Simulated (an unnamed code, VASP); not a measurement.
**Al22Ga16O57 (amorphous 42Ga2O3-58Al2O3 (mol %)) in two plane-wave programs**

Wanted: the spread between two codes on one cell, functional and k mesh. Of the first pair: The cell is taken from a series of runs on this material, whose earlier steps may have relaxed, scaled, displaced or heated it; both programs get it as it stands.

Program: the unnamed code. Level of theory: plane waves, with VASP 6.6.1 beside it; PBE. Results are calculated unless marked as measured.

## 1. The starting structure

The cell holds 95 atoms: 16 Ga, 22 Al and 57 O. Cell: a = 9.861 Å, b = 9.861 Å, c = 9.861 Å, α = 90.0°, β = 90.0°, γ = 90.0°. As first built, before any earlier steps moved the atoms or strained the cell (in the runner's words): 95 atoms (16 Fe, 22 Al, 57 O) placed at random at 3.62 g/cm^3, melted at 5000 K for 10 ps at fixed volume with the Morse and Coulomb pair potential with partial charges (Pedone, Malavasi, Menziani, Cormack and Segre, J. Phys. Chem. B 110, 11780 (2006)). Quenched from 5000 K to 300 K at 100 K/ps and fixed volume, held 10 ps at zero pressure, then minimised at fixed cell. Then Fe was replaced by Ga and the cell scaled by 1.006 (the potential has no terms for the new elements, so the cell is a start for a DFT relaxation).

## 2. The unnamed code: single point, PBE, pair 1

The unnamed code runs on its default PAW (the set named soft_2) files.

With cell and atoms fixed, the geometry can't cause a difference; cores, projectors, grids and the points listed under the comparison can.

Contents of input.yaml:

```yaml
crystal:
  lattice:
    - [9.86095, 0.0, 0.0]
    - [0.0, 9.86095, 0.0]
    - [0.0, 0.0, 9.86095]
  atoms:
    - { symbol: Ga, position: [0.79368, 0.41592, 0.65944] }
    - { symbol: Ga, position: [0.62177, 0.55777, 0.83701] }
    - { symbol: Ga, position: [0.02011, 0.4423, 0.96581] }
    - { symbol: Ga, position: [0.56867, 0.72635, 0.57529] }
    - { symbol: Ga, position: [0.33239, 0.57878, 0.06159] }
    - { symbol: Ga, position: [0.34091, 0.51108, 0.51143] }
    - { symbol: Ga, position: [0.13946, 0.75945, 0.42038] }
    - { symbol: Ga, position: [0.03093, 0.25335, 0.7184] }
    - { symbol: Ga, position: [0.51504, 0.32225, 0.05669] }
    - { symbol: Ga, position: [0.5157, 0.13989, 0.39933] }
    - { symbol: Ga, position: [0.63784, 0.90277, 0.861] }
    - { symbol: Ga, position: [0.95306, 0.3399, 0.42556] }
    - { symbol: Ga, position: [0.63597, 0.62545, 0.12112] }
    - { symbol: Ga, position: [0.85598, 0.63904, 0.37342] }
    - { symbol: Ga, position: [0.80041, 0.18192, 0.8947] }
    - { symbol: Ga, position: [0.61945, 0.04609, 0.1152] }
    - { symbol: Al, position: [0.06585, 0.58851, 0.66149] }
    - { symbol: Al, position: [0.11592, 0.14614, 0.99331] }
    - { symbol: Al, position: [0.84268, 0.79984, 0.62614] }
    - { symbol: Al, position: [0.62144, 0.42683, 0.41106] }
    - { symbol: Al, position: [0.18908, 0.02268, 0.255] }
    - { symbol: Al, position: [0.33079, 0.67783, 0.78878] }
    - { symbol: Al, position: [0.99944, 0.92883, 0.90943] }
    - { symbol: Al, position: [0.04672, 0.03041, 0.51933] }
    - { symbol: Al, position: [0.87708, 0.67393, 0.8945] }
    - { symbol: Al, position: [0.92179, 0.12263, 0.21561] }
    - { symbol: Al, position: [0.12587, 0.49023, 0.25719] }
    - { symbol: Al, position: [0.34527, 0.94165, 0.58611] }
    - { symbol: Al, position: [0.30934, 0.35356, 0.82679] }
    - { symbol: Al, position: [0.4129, 0.80595, 0.28886] }
[... 59 atom lines left out ...]
    - { symbol: O, position: [0.32942, 0.75083, 0.95937] }
    - { symbol: O, position: [0.61294, 0.27597, 0.50823] }
    - { symbol: O, position: [0.0109, 0.01419, 0.09837] }
    - { symbol: O, position: [0.23442, 0.63942, 0.63692] }
    - { symbol: O, position: [0.51372, 0.18773, 0.2101] }
    - { symbol: O, position: [0.67115, 0.85656, 0.68698] }
kpoints:
  mp_grid: { grid: [1, 1, 1] }
hamiltonian:
  xc: pbe
scf:
  occupations: { method: fixed }
output:
  forces: true
```

Run with:

```
$ dft run input.yaml --threads 4 --pin off --max-ram 8192MiB --backend cpu --events-out ev --progress --plain --runs-dir out
```

Numbers of over 12 decimals in the logs are rounded to 6 here.

What it wrote:

```text
Engine: dft, x86_64-unknown-linux-gnu
Pseudopotentials: kind: paw
Pseudopotential: Ga, paw, valence charge 13, recommended cutoff 420 eV (normal), Ga.paw
Pseudopotential: Al, paw, valence charge 3, recommended cutoff 420 eV (normal), Al.paw
Pseudopotential: O, paw, valence charge 6, recommended cutoff 420 eV (normal), O.paw
Functional definition: PBE
  parameter kappa = 0.804
  parameter beta = 0.066725
  exchange = pbe_x(kappa = kappa, mu = beta*pi^2/3)
  correlation = pbe_c(beta = beta)
Crystal: 95 atoms, lattice volume = 958.862 Å³
Basis set: ecut = 420 eV, 18805 PW (Γ), exchange–correlation on 144×144×144 points (8 copies of the dense FFT grid, shifted against one another)
Bands: 403, of which v1, the nominal top of the filled ones, is band 308 counted from 1 (307 counted from 0)
Symmetry: 1 space group operations
Space group: P1 (ITA 1), of the structure as read, at distance tolerance 9.9e-5 Å
k-points: 1
Non-local potential: Ga, projectors of the file, l = 0: 2, l = 1: 2, l = 2: 3, l = 3: 1
Non-local potential: Al, projectors of the file, l = 0: 2, l = 1: 2, l = 2: 1
Non-local potential: O, projectors of the file, l = 0: 2, l = 1: 2, l = 2: 1
PAW form: soft (Blöchl's): semilocal exchange-correlation on the pseudo side does not see the compensation charge
PAW one-centre angular grid: Ga, 590 points (default); XC on 64 Gauss nodes
PAW one-centre angular grid: Al, 110 points (default); XC on 64 Gauss nodes
PAW one-centre angular grid: O, 110 points (default); XC on 64 Gauss nodes
Initial density: superposition of atomic densities (neutral atoms: chi_scale 0, normalization atom), corrected by the library's trained network
Initial wavefunctions: pseudopotential atomic-orbital guess
Functional: x = pbe(κ = 0.804, μ = 0.219515), c = pbe(β = 0.066725)
SCF iter   1: F=—  HF=-104775.892373 eV  |F-HF|=—  |Δ(HF+E_count)|=         —  Δρ=2.62e-3  dr2=7.00e-2  ethr=1.77e-3  ⟨swp⟩=5.0  Hψ=1278  notcnv=0  defer=92
preconditioner: auto → Resta (q_TF=auto, 2.534 Å⁻¹)  ε∞=4.0  [insulator: Δε(μ)=2.688 eV  Ē_g=17.199 eV  n_scr=250 (ndim 8)  ℏωp=29.8 eV  f_vac=0.026  ε∞_Penn≈4.0]
SCF iter   2: F=—  HF=-104775.886913 eV  |F-HF|=—  |Δ(HF+E_count)|=   5.46e-3  Δρ=1.39e-3  dr2=1.55e-2  ethr=1.14e-5  ⟨swp⟩=2.0  Hψ=721  notcnv=0  defer=93
SCF iter   3: F=—  HF=-104775.889522 eV  |F-HF|=—  |Δ(HF+E_count)|=   2.61e-3  Δρ=5.76e-4  dr2=4.17e-3  ethr=2.52e-6  ⟨swp⟩=2.0  Hψ=490  notcnv=0  defer=93
SCF iter   4: F=—  HF=-104775.889737 eV  |F-HF|=—  |Δ(HF+E_count)|=   2.16e-4  Δρ=1.78e-4  dr2=2.89e-4  ethr=6.76e-7  ⟨swp⟩=2.0  Hψ=490  notcnv=0  defer=93
SCF iter   5: F=—  HF=-104775.889773 eV  |F-HF|=—  |Δ(HF+E_count)|=   3.56e-5  Δρ=1.05e-4  dr2=8.81e-5  ethr=4.69e-8  ⟨swp⟩=2.0  Hψ=614  notcnv=0  defer=89
SCF iter   6: F=—  HF=-104775.891124 eV  |F-HF|=—  |Δ(HF+E_count)|=   1.35e-3  Δρ=2.70e-5  dr2=6.89e-6  ethr=1.43e-8  ⟨swp⟩=2.0  Hψ=613  notcnv=0  defer=86
SCF iter   7: F=—  HF=-104775.891128 eV  |F-HF|=—  |Δ(HF+E_count)|=   3.67e-6  Δρ=1.36e-5  dr2=1.78e-6  ethr=1.12e-9  ⟨swp⟩=2.0  Hψ=617  notcnv=0  defer=86
SCF iter   8: F=—  HF=-104775.891129 eV  |F-HF|=—  |Δ(HF+E_count)|=   7.97e-7  Δρ=5.44e-6  dr2=3.10e-7  ethr=2.88e-10  ⟨swp⟩=2.0  Hψ=615  notcnv=0  defer=86
SCF iter   9: F=-104775.891129 eV  HF=-104775.891129 eV  |F-HF|=6.40e-9  |Δ(HF+E_count)|=   1.94e-7  Δρ=2.42e-6  dr2=5.76e-8  ethr=1.62e-11  ⟨swp⟩=4.0  Hψ=1186  notcnv=0
SCF 1 converged in 9 iterations: F = -104775.891129 eV  dr2 = 5.76e-8
  greatest PAW one-centre occupation: 0.998 electrons in one spin orbital (limit 2), on the Ga atom at site 14 (counted from 0), in its partial waves of l = 2
SCF converged after 9 iterations
Free energy (F): -104775.891129 eV
Harris-Foulkes:  -104775.891129 eV  (|F-HF|=6.40e-9)
Internal energy: -104775.891129 eV  (E = F + TS)
E sigma→0 (E₀):  -104775.891129 eV
Fermi energy:    7.345908 eV
--- Per-component energies (eV) ---
  E_band       = -659.056152
  E_kinetic    = 12568.846706
  E_local      = -57789.526105  (includes V_loc(G=0)·N_el)
  E_nonlocal   = 9892.182103
  E_hartree    = 25324.908655
  E_xc         = -6209.269497
  E_vxc        = -6972.407166  (∫ρ·V_xc dr)
  E_paw        = -51309.699264  (= ΣΔE_a)
  E_vpaw       = -9008.104780  (= ΣTr[D̂ρ^β])
  E_aug_tail   = 0.140839  (compensation charges beyond the density's cutoff)
  E_ewald      = -37253.474565
  E_smearing   = -0.000000  (= −TS)
  E_closure    = 0.000000  (closes the sum)
  Σ components = -104775.891129   (vs F -104775.891129, Δ=0.00e0)
--- Forces (eV/Å), atoms counted from 1 ---
  atom   1  Ga    -0.09787678     0.36547195     0.88315166
  atom   2  Ga    -0.06441149     0.30817544    -0.81883086
  atom   3  Ga    -0.41736941    -0.06645951     0.10745032
  atom   4  Ga    -0.85698848    -0.37118844     0.38750306
  atom   5  Ga    -0.12045885    -0.13433010    -0.58789321
  atom   6  Ga    -0.00148456    -0.29859218     0.05408669
  atom   7  Ga    -0.56529886     0.04099327    -0.53873996
  atom   8  Ga    -0.64379677     0.52034977    -0.20408589
  atom   9  Ga    -0.16637758     0.14137677    -0.52402274
  atom  10  Ga     0.44589842     0.46616146     0.36296138
  atom  11  Ga     0.00258948    -0.20660185     1.01037806
  atom  12  Ga     0.04057881     0.55669222    -0.12645427
  atom  13  Ga    -0.42410489     0.01068763     0.02867108
  atom  14  Ga     0.95545636    -0.19090359    -0.26844844
  atom  15  Ga    -0.02564745    -0.07470042    -0.51187417
  atom  16  Ga    -0.52840853    -0.34861796    -0.32706280
  atom  17  Al     0.16190525    -0.95949971    -0.49497370
  atom  18  Al    -0.82262195     0.27546193     0.15768756
  atom  19  Al     0.13578400    -0.32227370     0.35141065
  atom  20  Al     0.20542112    -0.53433044     0.25518644
  atom  21  Al    -0.20692147     0.68388857     0.05609264
  atom  22  Al     0.04524398     0.43246689     0.25942584
  atom  23  Al     0.06570650    -0.31277940     0.22807635
  atom  24  Al     0.21160397     0.59658445    -0.39321767
[...]
atom  88  O     -0.61669913    -1.15013069    -0.02789327
  atom  89  O     -0.45814923    -0.05552341     0.28984277
  atom  90  O     -0.53139457    -1.21667571     0.24617623
  atom  91  O     -0.60950491    -1.30196361     0.07042963
  atom  92  O      0.19628942    -0.70209072    -0.07875154
  atom  93  O      0.75894039    -0.02505389    -0.51316439
  atom  94  O      0.24523110    -0.40443135    -0.43159448
  atom  95  O     -0.04011180     0.14330660    -0.91874069
  max |Σ_I F_I| component: 3.18e-5 eV/Å
```

Run time: 10 s. Hardware: 4 threads of Intel Xeon Platinum 8375C at 2.90GHz (Ice Lake), shared host; peak memory 1.4 GiB.

The column dr2 measures how far the density is from self-consistency, as an energy; F and HF (Harris–Foulkes) agree once it is small.

## 3. VASP: single point, PBE, pair 1

The same cell, functional and mesh now go to VASP, with its own data sets.

Lines of VASP's logs that name or quote its potential files are left out.

Contents of INCAR:

```
SYSTEM = Al22Ga16O57
PREC = Accurate
ENCUT = 520
EDIFF = 1E-06
NELM = 120
ISMEAR = 0
SIGMA = 0.01
LREAL = Auto
ALGO = Normal
GGA = PE
NBANDS = 376
LORBIT = 11
LWAVE = .FALSE.
LCHARG = .FALSE.
ISIF = 2
LASPH = .TRUE.
GGA_COMPAT = .FALSE.
EFERMI = MIDGAP
NCORE = 2
```

Contents of POSCAR:

```
Al22Ga16O57
1.0
    9.8609500000      0.0000000000      0.0000000000
    0.0000000000      9.8609500000      0.0000000000
    0.0000000000      0.0000000000      9.8609500000
Ga Al O
16 22 57
Direct
    0.7936800000      0.4159200000      0.6594400000
    0.6217700000      0.5577700000      0.8370100000
    0.0201100000      0.4423000000      0.9658100000
    0.5686700000      0.7263500000      0.5752900000
    0.3323900000      0.5787800000      0.0615900000
    0.3409100000      0.5110800000      0.5114300000
    0.1394600000      0.7594500000      0.4203800000
    0.0309300000      0.2533500000      0.7184000000
    0.5150400000      0.3222500000      0.0566900000
    0.5157000000      0.1398900000      0.3993300000
    0.6378400000      0.9027700000      0.8610000000
    0.9530600000      0.3399000000      0.4255600000
    0.6359700000      0.6254500000      0.1211200000
    0.8559800000      0.6390400000      0.3734200000
    0.8004100000      0.1819200000      0.8947000000
    0.6194500000      0.0460900000      0.1152000000
    0.0658500000      0.5885100000      0.6614900000
    0.1159200000      0.1461400000      0.9933100000
    0.8426800000      0.7998400000      0.6261400000
    0.6214400000      0.4268300000      0.4110600000
    0.1890800000      0.0226800000      0.2550000000
    0.3307900000      0.6778300000      0.7887800000
    0.9994400000      0.9288300000      0.9094300000
    0.0467200000      0.0304100000      0.5193300000
    0.8770800000      0.6739300000      0.8945000000
    0.9217900000      0.1226300000      0.2156100000
    0.1258700000      0.4902300000      0.2571900000
    0.3452700000      0.9416500000      0.5861100000
    0.3093400000      0.3535600000      0.8267900000
    0.4129000000      0.8059500000      0.2888600000
[... 59 atom lines left out ...]
    0.3294200000      0.7508300000      0.9593700000
    0.6129400000      0.2759700000      0.5082300000
    0.0109000000      0.0141900000      0.0983700000
    0.2344200000      0.6394200000      0.6369200000
    0.5137200000      0.1877300000      0.2101000000
    0.6711500000      0.8565600000      0.6869800000
```

Contents of KPOINTS:

```
Automatic mesh
0
Gamma
1 1 1
0 0 0
```

PAW data sets: Ga_d, Al and O (PBE family, release 64).

Run with:

```
$ mpirun -np 8 vasp_gam
```

What it wrote:

```text
[banner, memory and clock lines left out]
running    8 mpi-ranks, on    1 nodes
[...]
LDA part: xc-table for (Slater+PW92), standard interpolation
 POSCAR, INCAR and KPOINTS ok, starting setup
[...]
entering main loop
       N       E                     dE             d eps       ncg     rms          rms(c)
DAV:   1     0.161950379383E+05    0.16195E+05   -0.23129E+05   784   0.273E+03
DAV:   2     0.365576586851E+04   -0.12539E+05   -0.11756E+05   760   0.843E+02
DAV:   3    -0.245177207063E+03   -0.39009E+04   -0.36515E+04  1032   0.350E+02
DAV:   4    -0.708058527118E+03   -0.46288E+03   -0.45627E+03  1056   0.131E+02
[...]
DAV:  17    -0.632663220383E+03   -0.34233E-05   -0.11519E-04  1160   0.454E-02    0.909E-03
DAV:  18    -0.632663223178E+03   -0.27944E-05   -0.44193E-05   976   0.243E-02    0.668E-03
DAV:  19    -0.632663222813E+03    0.36519E-06   -0.73245E-06   816   0.209E-02
   1 F= -.63266322E+03 E0= -.63266322E+03  d E =0.000000E+00
```

Parts of OUTCAR (step 3):

```text
  Total       49.5740010     51.5817888     41.9959082     -6.5611366      6.9454422     -1.9417536
  in kB       82.8339333     86.1887756     70.1715856    -10.9631005     11.6052424     -3.2445049
  external PRESSURE =      79.7314315 kB  Pullay stress =       0.0000000 kB

 POSITION                                       TOTAL-FORCE (eV/Angst)
 -----------------------------------------------------------------------------------
      7.82644      4.10137      6.50270        -0.090960      0.360050      0.855589
      6.13124      5.50014      8.25371        -0.092693      0.291808     -0.813679
      0.19830      4.36150      9.52380        -0.396531     -0.054472      0.094129
      5.60763      7.16250      5.67291        -0.868324     -0.385736      0.397222
      3.27768      5.70732      0.60734        -0.111957     -0.122235     -0.577061
      3.36170      5.03973      5.04319         0.003479     -0.276786      0.062362
      1.37521      7.48890      4.14535        -0.554073      0.039921     -0.529638
      0.30500      2.49827      7.08411        -0.611458      0.504011     -0.217227
[...]
5.27571      2.29662      6.99684        -0.239520      0.404574     -0.250799
      3.02209      2.62508      2.47766        -0.608701     -0.644135      0.878079
      7.94576      3.73592      1.50133         0.812889      0.044088     -0.240706
      2.86924      2.23548      5.19583         0.686171      0.407356     -0.585042
      6.86312      8.76323      3.40627        -0.579970      0.166291     -0.860207
[...]
-----------------------------------------------------------------------------------
    total drift:                               -0.002451      0.053797     -0.008513

  FREE ENERGIE OF THE ION-ELECTRON SYSTEM (eV)
  ---------------------------------------------------
  free  energy   TOTEN  =      -632.6632228125 eV

  energy  without entropy=     -632.6632228125  energy(sigma->0) =     -632.66322281

[... 3 further parts left out ...]
[key lines of the parts left out:]
E-fermi :   6.0344
```

The run ends at a pressure of 7.97 GPa, with forces up to 2.4 eV/Å.

## 4. Side by side

Known differences besides the potentials themselves: fixed occupations in the unnamed code, narrow Gaussian smearing in VASP; the cutoff is 420 eV in the unnamed code and 520 eV in VASP (PREC = Accurate, projectors in real space). Total energies have different zeros and are not compared.

The two programs side by side:

| quantity | unnamed code | VASP | difference |
| --- | --- | --- | --- |
| gap on the k mesh (eV) | 2.729 | 2.720 | +0.009 |

Forces on 10 of the 95 atoms, those with the largest forces and the largest differences (eV/Å; atoms numbered as in POSCAR):

| atom | unnamed code x, y, z | VASP x, y, z |
| --- | --- | --- |
| O48 | 0.941, 1.253, 1.192 | 0.940, 1.229, 1.168 |
| O49 | 0.044, 1.874, 1.289 | 0.037, 1.910, 1.262 |
| O52 | -0.566, 0.099, 0.090 | -0.505, 0.080, 0.107 |
| O54 | 0.590, 0.777, -2.168 | 0.581, 0.782, -2.184 |
| O57 | 1.128, 0.990, -1.469 | 1.093, 0.992, -1.451 |
| O64 | -0.085, 0.024, 2.023 | -0.095, 0.047, 2.007 |
| O70 | 0.860, 0.644, -0.325 | 0.821, 0.604, -0.322 |
| O73 | 0.053, -0.105, 0.041 | 0.099, -0.043, 0.029 |
| O82 | -1.225, 1.074, 0.551 | -1.198, 1.060, 0.531 |
| O87 | 0.247, -1.651, -1.376 | 0.239, -1.648, -1.355 |

The forces differ by 18 meV/Å r.m.s., which is 3.1 % of the r.m.s. force of 0.599 eV/Å (both taken over all components). A gap on the mesh is an upper bound, since the band edges may lie between its points.

## 5. The unnamed code: relaxation, PBE

The two programs are compared at the cell with which this relaxation starts, whose forces are those of its first step. The cell compared in this pair holds 1021.13 Å³, against 958.86 Å³ for the pair before.

The structure compared here is the start of the unnamed-code relaxation; VASP solves that cell, so the two are compared at the walk's first step.

Contents of input.yaml:

```yaml
crystal:
  lattice:
    - [10.09909, -0.07829, 0.09733]
    - [-0.07751, 10.16156, 0.1714]
    - [0.09636, 0.1714, 9.95483]
  atoms:
    - { symbol: Ga, position: [0.80713, 0.44397, 0.67842] }
    - { symbol: Ga, position: [0.62246, 0.56882, 0.84055] }
    - { symbol: Ga, position: [0.03663, 0.43387, 0.9697] }
    - { symbol: Ga, position: [0.5655, 0.72864, 0.57397] }
    - { symbol: Ga, position: [0.34152, 0.56071, 0.05711] }
    - { symbol: Ga, position: [0.3352, 0.53138, 0.48455] }
    - { symbol: Ga, position: [0.12809, 0.78026, 0.40738] }
    - { symbol: Ga, position: [0.02544, 0.24877, 0.71149] }
    - { symbol: Ga, position: [0.53115, 0.32198, 0.06068] }
    - { symbol: Ga, position: [0.52066, 0.13302, 0.39428] }
    - { symbol: Ga, position: [0.63849, 0.8801, 0.87414] }
    - { symbol: Ga, position: [0.94205, 0.35085, 0.42072] }
    - { symbol: Ga, position: [0.62866, 0.63077, 0.13754] }
    - { symbol: Ga, position: [0.85755, 0.65287, 0.38585] }
    - { symbol: Ga, position: [0.78985, 0.18029, 0.88987] }
    - { symbol: Ga, position: [0.57406, 0.02854, 0.09626] }
    - { symbol: Al, position: [0.07015, 0.57456, 0.6556] }
    - { symbol: Al, position: [0.10064, 0.14553, 0.99312] }
    - { symbol: Al, position: [0.84568, 0.79732, 0.64317] }
    - { symbol: Al, position: [0.62507, 0.43594, 0.41823] }
    - { symbol: Al, position: [0.20318, 0.0415, 0.25801] }
    - { symbol: Al, position: [0.32938, 0.65726, 0.78603] }
    - { symbol: Al, position: [0.00441, 0.92552, 0.91247] }
    - { symbol: Al, position: [0.03544, 0.05136, 0.51441] }
    - { symbol: Al, position: [0.89362, 0.6668, 0.90785] }
    - { symbol: Al, position: [0.92503, 0.13091, 0.21274] }
    - { symbol: Al, position: [0.10704, 0.51623, 0.26045] }
    - { symbol: Al, position: [0.33168, 0.92196, 0.57834] }
    - { symbol: Al, position: [0.32353, 0.33026, 0.84335] }
    - { symbol: Al, position: [0.40932, 0.80275, 0.28643] }
[... 59 atom lines left out ...]
    - { symbol: O, position: [0.30656, 0.72237, 0.9546] }
    - { symbol: O, position: [0.57914, 0.27964, 0.49318] }
    - { symbol: O, position: [0.0011, 0.01281, 0.09291] }
    - { symbol: O, position: [0.24457, 0.60058, 0.63488] }
    - { symbol: O, position: [0.53439, 0.171, 0.1992] }
    - { symbol: O, position: [0.67404, 0.86321, 0.69414] }
kpoints:
  mp_grid: { grid: [1, 1, 1] }
hamiltonian:
  xc: pbe
scf:
  occupations: { method: fixed }
output:
  forces: true
  eigenvalues: true
  stress: true
relax:
  f_tol: 0.05
  max_steps: 70
```

Run with:

```
$ dft run input.yaml --threads 4 --pin off --max-ram 8192MiB --backend cpu --events-out ev --progress --plain --runs-dir out
```

What it wrote:

```text
Warning: output.stress: scf.convergence.dr2_threshold = 1e-7 eV (the SCF's general default) is looser than the 9.5e-9 eV advised for a printed stress (1e-10 eV for each atom of the cell: 95). What an SCF threshold leaves in a stress goes as its square root, and in the free energy as the threshold itself, and one threshold admits the most on a small cell: [figures from the program's tests cut] Every solve of this run  [...]
[...]
Crystal: 95 atoms, lattice volume = 1021.135 Å³
[...]
- { symbol: O, position: [0.935753, 0.818789, 0.793754] }
    - { symbol: O, position: [0.555630, 0.511062, 0.00596087] }
    - { symbol: O, position: [0.749155, 0.742423, 0.231782] }
    - { symbol: O, position: [0.732121, 0.760264, 0.482238] }
    - { symbol: O, position: [0.415856, 0.077499, 0.574620] }
    - { symbol: O, position: [0.331549, 0.363011, 0.423778] }
    - { symbol: O, position: [0.805882, 0.990648, 0.237687] }
[...]
- { symbol: O, position: [0.002015, 0.013112, 0.093888] }
    - { symbol: O, position: [0.245898, 0.600946, 0.634264] }
    - { symbol: O, position: [0.534595, 0.170671, 0.199156] }
    - { symbol: O, position: [0.678666, 0.871496, 0.692937] }
```

It took 42 s on 4 threads of Intel Xeon Platinum 8375C at 2.90GHz (Ice Lake), shared host; peak memory 1.6 GiB.

[end of part 1 of 2]

[Lines on the potential files, build, host, timing and source positions are cut from VASP's logs without a mark.]

[Logs are printed without paths, hosts, clocks, repeated set-up lines and the standing remarks that a program may print on its own settings, such as how far it seeks lower states.]

[Hosts, paths, dates, database ids (printed as entryN), source tags and the programs' standing remarks are cut or masked in the printed files.]

[VASP runs that did not converge can be left out without a line of their own.]
